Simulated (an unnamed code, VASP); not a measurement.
# Ga2SO in two plane-wave programs, part 2 of 2

Aim: how closely do two programs agree when they are given the same cell, functional and k mesh? Of the first pair: The structure shown is the start of the unnamed-code relaxation below; VASP solves that cell, so the two are compared at the walk's first step.

VASP 6.6.1 and the unnamed code.

So far: Starting point; the unnamed code: relaxation, RPBE; VASP: single point, RPBE, start cell, pair 1.

### 3. VASP: single point, RPBE, start cell, pair 1 (continued)

Level of this step: RPBE; plane waves and PAW (Ga_d, S, O) (VASP).

Numbers of over 12 decimals in the logs are rounded to 6 here.

From OUTCAR (step 3):

```text
ion  position               nearest neighbor table
   1  0.667  0.667  0.354-   4 2.16   4 2.16   4 2.16   2 2.25
   2  0.667  0.667  0.284-   3 2.16   3 2.16   3 2.16   1 2.25
   3  0.333  0.333  0.254-   2 2.16   2 2.16   2 2.16
   4  0.000  0.000  0.384-   1 2.16   1 2.16   1 2.16

  LATTYP: Found a hexagonal cell.
 ALAT       =     3.3250407720
 C/A-ratio  =     9.6926802437

 Subroutine GETGRP returns: Found  6 space group operations
 (whereof  6 operations were pure point group operations)

The static configuration has the point symmetry C_3v.

 Found     10 irreducible k-points:

   k-points           NKPTS =     10   k-points in BZ     NKDIM =     10   number of bands    NBANDS=     25

   dimension x,y,z NGX =    28 NGY =   28 NGZ =  240
   dimension x,y,z NGXF=    56 NGYF=   56 NGZF=  480

   ENCUT  =  520.0 eV  38.22 Ry    6.18 a.u.   6.18  6.18 59.92*2*pi/ulx,y,z

   NELECT =      38.0000    total number of electrons

 k-points in reciprocal lattice and weights: Automatic mesh
   0.00000000  0.00000000  0.00000000       0.016
   0.12500000  0.00000000  0.00000000       0.094
   0.25000000  0.00000000  0.00000000       0.094
   0.37500000  0.00000000  0.00000000       0.094
   0.50000000  0.00000000  0.00000000       0.047
   0.25000000  0.12500000  0.00000000       0.094
   0.37500000  0.12500000  0.00000000       0.188
   0.50000000  0.12500000  0.00000000       0.188
   0.50000000  0.25000000  0.00000000       0.094
  -0.37500000  0.25000000  0.00000000       0.094

 dipolmoment           0.000000      0.000000      0.152367 electrons x Angstroem

 average (electrostatic) potential at core
       1 -73.8879       2 -74.8896       3 -96.2377       4 -78.4423

 E-fermi :  -3.3299

 k-point     1 :       0.0000    0.0000    0.0000
  band No.  band energies     occupation
    ...
     15      -5.8168      2.00000
     16      -5.8168      2.00000
     17      -5.2319      2.00000
     18      -5.2318      2.00000
     19      -4.6287      2.00000
     20      -1.9391      0.00000
     21      -0.1071      0.00000
     22       0.3704      0.00000
     23       1.0563      0.00000
     24       1.2278      0.00000
    ...

 k-point     2 :       0.1250    0.0000    0.0000
  band No.  band energies     occupation
    ...
     15      -7.0459      2.00000
     16      -6.1472      2.00000
     17      -5.7098      2.00000
     18      -5.3360      2.00000
     19      -4.5650      2.00000
     20      -1.3507      0.00000
     21       0.1203      0.00000
     22       0.6291      0.00000
     23       1.1934      0.00000
     24       1.3622      0.00000
    ...

 k-point     3 :       0.2500    0.0000    0.0000
  band No.  band energies     occupation
    ...
     15      -7.8673      2.00000
     16      -6.8069      2.00000
     17      -6.3278      2.00000
     18      -5.5800      2.00000
     19      -4.6143      2.00000
     20      -1.2715      0.00000
     21      -0.3233      0.00000
     22       0.7328      0.00000
     23       1.4246      0.00000
     24       2.1559      0.00000
    ...

  Total        3.9787735      3.9787736      5.9376344     -0.0000007     -0.0000000     -0.0000000
  in kB       20.6582866     20.6582869     30.8289357     -0.0000036     -0.0000000     -0.0000000
  external PRESSURE =      24.0485030 kB  Pullay stress =       0.0000000 kB

  energy-cutoff  :      520.00
  volume of cell :      308.58
      direct lattice vectors                 reciprocal lattice vectors
     3.325041000  0.000000000  0.000000000     0.300748171 -0.173636984  0.000000000
     1.662520000  2.879570000  0.000000000     0.000000000  0.347274072  0.000000000
     0.000000000  0.000000000 32.228557000     0.000000000  0.000000000  0.031028383

 POSITION                                       TOTAL-FORCE (eV/Angst)
 -----------------------------------------------------------------------------------
      3.32504      1.91971     11.40767        -0.000000     -0.000000      5.238008
      3.32504      1.91971      9.15973        -0.000000      0.000000      0.819740
      1.66252      0.95986      8.17656         0.000000     -0.000000     -3.266726
      0.00000      0.00000     12.39084        -0.000000      0.000000     -2.791021
 -----------------------------------------------------------------------------------
    total drift:                               -0.000051      0.000073      0.000124

  FREE ENERGIE OF THE ION-ELECTRON SYSTEM (eV)
  ---------------------------------------------------
  free  energy   TOTEN  =       -16.0589508760 eV

  energy  without entropy=      -16.0589508760  energy(sigma->0) =      -16.05895088

 vacuum level on the upper side and lower side of the slab         3.719         0.840

 total charge
# of ion       s       p       d       tot
------------------------------------------
    1        0.853   0.647  10.020  11.520
    2        0.913   1.053  10.095  12.060
    3        1.344   2.532   0.000   3.876
    4        1.588   3.266   0.000   4.853
--------------------------------------------------
tot          4.697   7.497  20.115  32.310

[... 3 further parts left out ...]
```

### 4. Side by side

Known differences besides the potentials themselves: the unnamed code cuts the interaction across the vacuum, VASP repeats the sheet with a dipole correction (LDIPOL); the cutoff is 420 eV in the unnamed code and 520 eV in VASP; the unnamed code makes its cores anew for this functional, VASP keeps those of its PBE data sets. Total energies have different zeros and are not compared.

Forces (eV/Å; atoms numbered as in POSCAR):

```tsv
atom	unnamed code x, y, z	VASP x, y, z
Ga1	0.000, 0.000, 5.270	0.000, 0.000, 5.238
Ga2	0.000, 0.000, 0.872	0.000, 0.000, 0.820
S3	0.000, 0.000, -3.312	0.000, 0.000, -3.267
O4	0.000, 0.000, -2.830	0.000, 0.000, -2.791
```

The forces differ by 25 meV/Å r.m.s., which is 1.3 % of the r.m.s. force of 1.970 eV/Å (both taken over all components). Where the cell holds vacuum, a pressure given here is an average over it and none of the material.

### 5. The unnamed code: relaxation, RPBE

This run makes the geometry at which the two programs are then compared.

The structure compared here is the end of the unnamed-code relaxation.

This is the run of step 2 again, met here at its other cell.

### 6. VASP: single point, RPBE, relaxed cell, pair 2

The same cell, functional, mesh and smearing now go to VASP, with its own data sets.

Contents of INCAR:

```
SYSTEM = Ga2SO
PREC = Accurate
ENCUT = 520
EDIFF = 1E-06
NELM = 120
ISMEAR = -1
SIGMA = 0.05
LREAL = .FALSE.
ALGO = Normal
GGA = RP
NBANDS = 25
LORBIT = 11
LWAVE = .FALSE.
LCHARG = .FALSE.
ISIF = 2
LDIPOL = .TRUE.
IDIPOL = 3
DIPOL = 0.5 0.5 0.319
LVHAR = .TRUE.
LASPH = .TRUE.
GGA_COMPAT = .FALSE.
EFERMI = MIDGAP
NELMDL = -8
```

Contents of POSCAR:

```
Ga2SO
1.0
    3.4145630721     -0.0000000030      0.0000000000
    1.7072815386      2.9570983618      0.0000000000
    0.0000000000      0.0000000000     32.2285568518
Ga S O
2 1 1
Direct
    0.6666666667      0.6666666667      0.3628828450
    0.6666666667      0.6666666667      0.2850706723
    0.3333333333      0.3333333333      0.2479171534
    0.0000000000      0.0000000000      0.3804754224
```

Contents of KPOINTS:

```
Automatic mesh
0
Gamma
8 8 1
0 0 0
```

Potentials, in the order of the species: Ga_d, S and O (PBE family, release 64).

Launch:

```bash
mpirun -np 1 vasp_std
```

The log of the run:

```text
[banner, memory and clock lines left out]
running    1 mpi-ranks, on    1 nodes
[...]
[... a notice as in an earlier step ...]

 LDA part: xc-table for (Slater+PW92), standard interpolation
 POSCAR, INCAR and KPOINTS ok, starting setup
[...]
entering main loop
       N       E                     dE             d eps       ncg     rms          rms(c)
DAV:   1     0.278333061918E+03    0.27833E+03   -0.16757E+04   564   0.134E+03
DAV:   2     0.275127158947E+02   -0.25082E+03   -0.24443E+03   653   0.299E+02
DAV:   3    -0.169281089003E+02   -0.44441E+02   -0.43979E+02   636   0.123E+02
DAV:   4    -0.193381233988E+02   -0.24100E+01   -0.24026E+01   758   0.327E+01
[...]
DAV:  25    -0.172965346425E+02   -0.28050E-05   -0.11189E-07   432   0.336E-03    0.199E-04
DAV:  26    -0.172965358319E+02   -0.11894E-05   -0.40374E-08   464   0.271E-03    0.202E-04
DAV:  27    -0.172965365317E+02   -0.69980E-06   -0.17939E-08   430   0.138E-03
   1 F= -.17296537E+02 E0= -.17296537E+02  d E =-.315736E-07
```

From OUTCAR (step 6):

```text
  Total        0.0670347      0.0670347     -0.0225573     -0.0000000      0.0000000     -0.0000000
  in kB        0.3300413      0.3300413     -0.1110597     -0.0000000      0.0000000     -0.0000000
  external PRESSURE =       0.1830077 kB  Pullay stress =       0.0000000 kB

 POSITION                                       TOTAL-FORCE (eV/Angst)
 -----------------------------------------------------------------------------------
      3.41456      1.97140     11.69519        -0.000000      0.000000     -0.030759
      3.41456      1.97140      9.18742        -0.000000     -0.000000     -0.014439
      1.70728      0.98570      7.99001         0.000000      0.000000      0.012130
      0.00000      0.00000     12.26217         0.000000     -0.000000      0.033068
 -----------------------------------------------------------------------------------
    total drift:                               -0.000003     -0.000002     -0.000483

  FREE ENERGIE OF THE ION-ELECTRON SYSTEM (eV)
  ---------------------------------------------------
  free  energy   TOTEN  =       -17.2965365317 eV

  energy  without entropy=      -17.2965365001  energy(sigma->0) =      -17.29653652

[... 1 part as in an earlier step ...]

[... 2 further parts left out ...]
[key lines of the parts left out:]
E-fermi :  -3.2719
```

### 7. Side by side

The two programs side by side:

```tsv
quantity	unnamed code	VASP	difference
gap on the k mesh (eV)	1.504	1.500	+0.003
```

The largest component of a force difference here is 33 meV/Å. A gap on the mesh is an upper bound, since the band edges may lie between its points. Where the cell holds vacuum, a pressure given here is an average over it and none of the material.

### 8. What came out

| Item | Value |
| --- | --- |
| r.m.s. force difference (single point, RPBE, start cell, pair 1) | 1.3 % of the r.m.s. force |
| r.m.s. force difference (single point, RPBE, relaxed cell, pair 2) | 14 meV/Å |

The r.m.s. force difference is 14 meV/Å (single point, RPBE, relaxed cell, pair 2), beyond the 12 meV/Å picked in this series as the mark of a large difference. What causes the difference of the single point, RPBE, relaxed cell, pair 2 pair stays open here. Such differences can come from data sets, numerical settings and the points named under the comparisons, not from the functional's error against experiment.

[Lines on the potential files, build, host, timing and source positions are cut from VASP's logs without a mark.]

[Logs are printed without paths, hosts, clocks, repeated set-up lines and the standing remarks that a program may print on its own settings, such as how far it seeks lower states.]

[Hosts, paths, dates, database ids (printed as entryN), source tags and the programs' standing remarks are cut or masked in the printed files.]

[VASP runs that did not converge can be left out without a line of their own.]
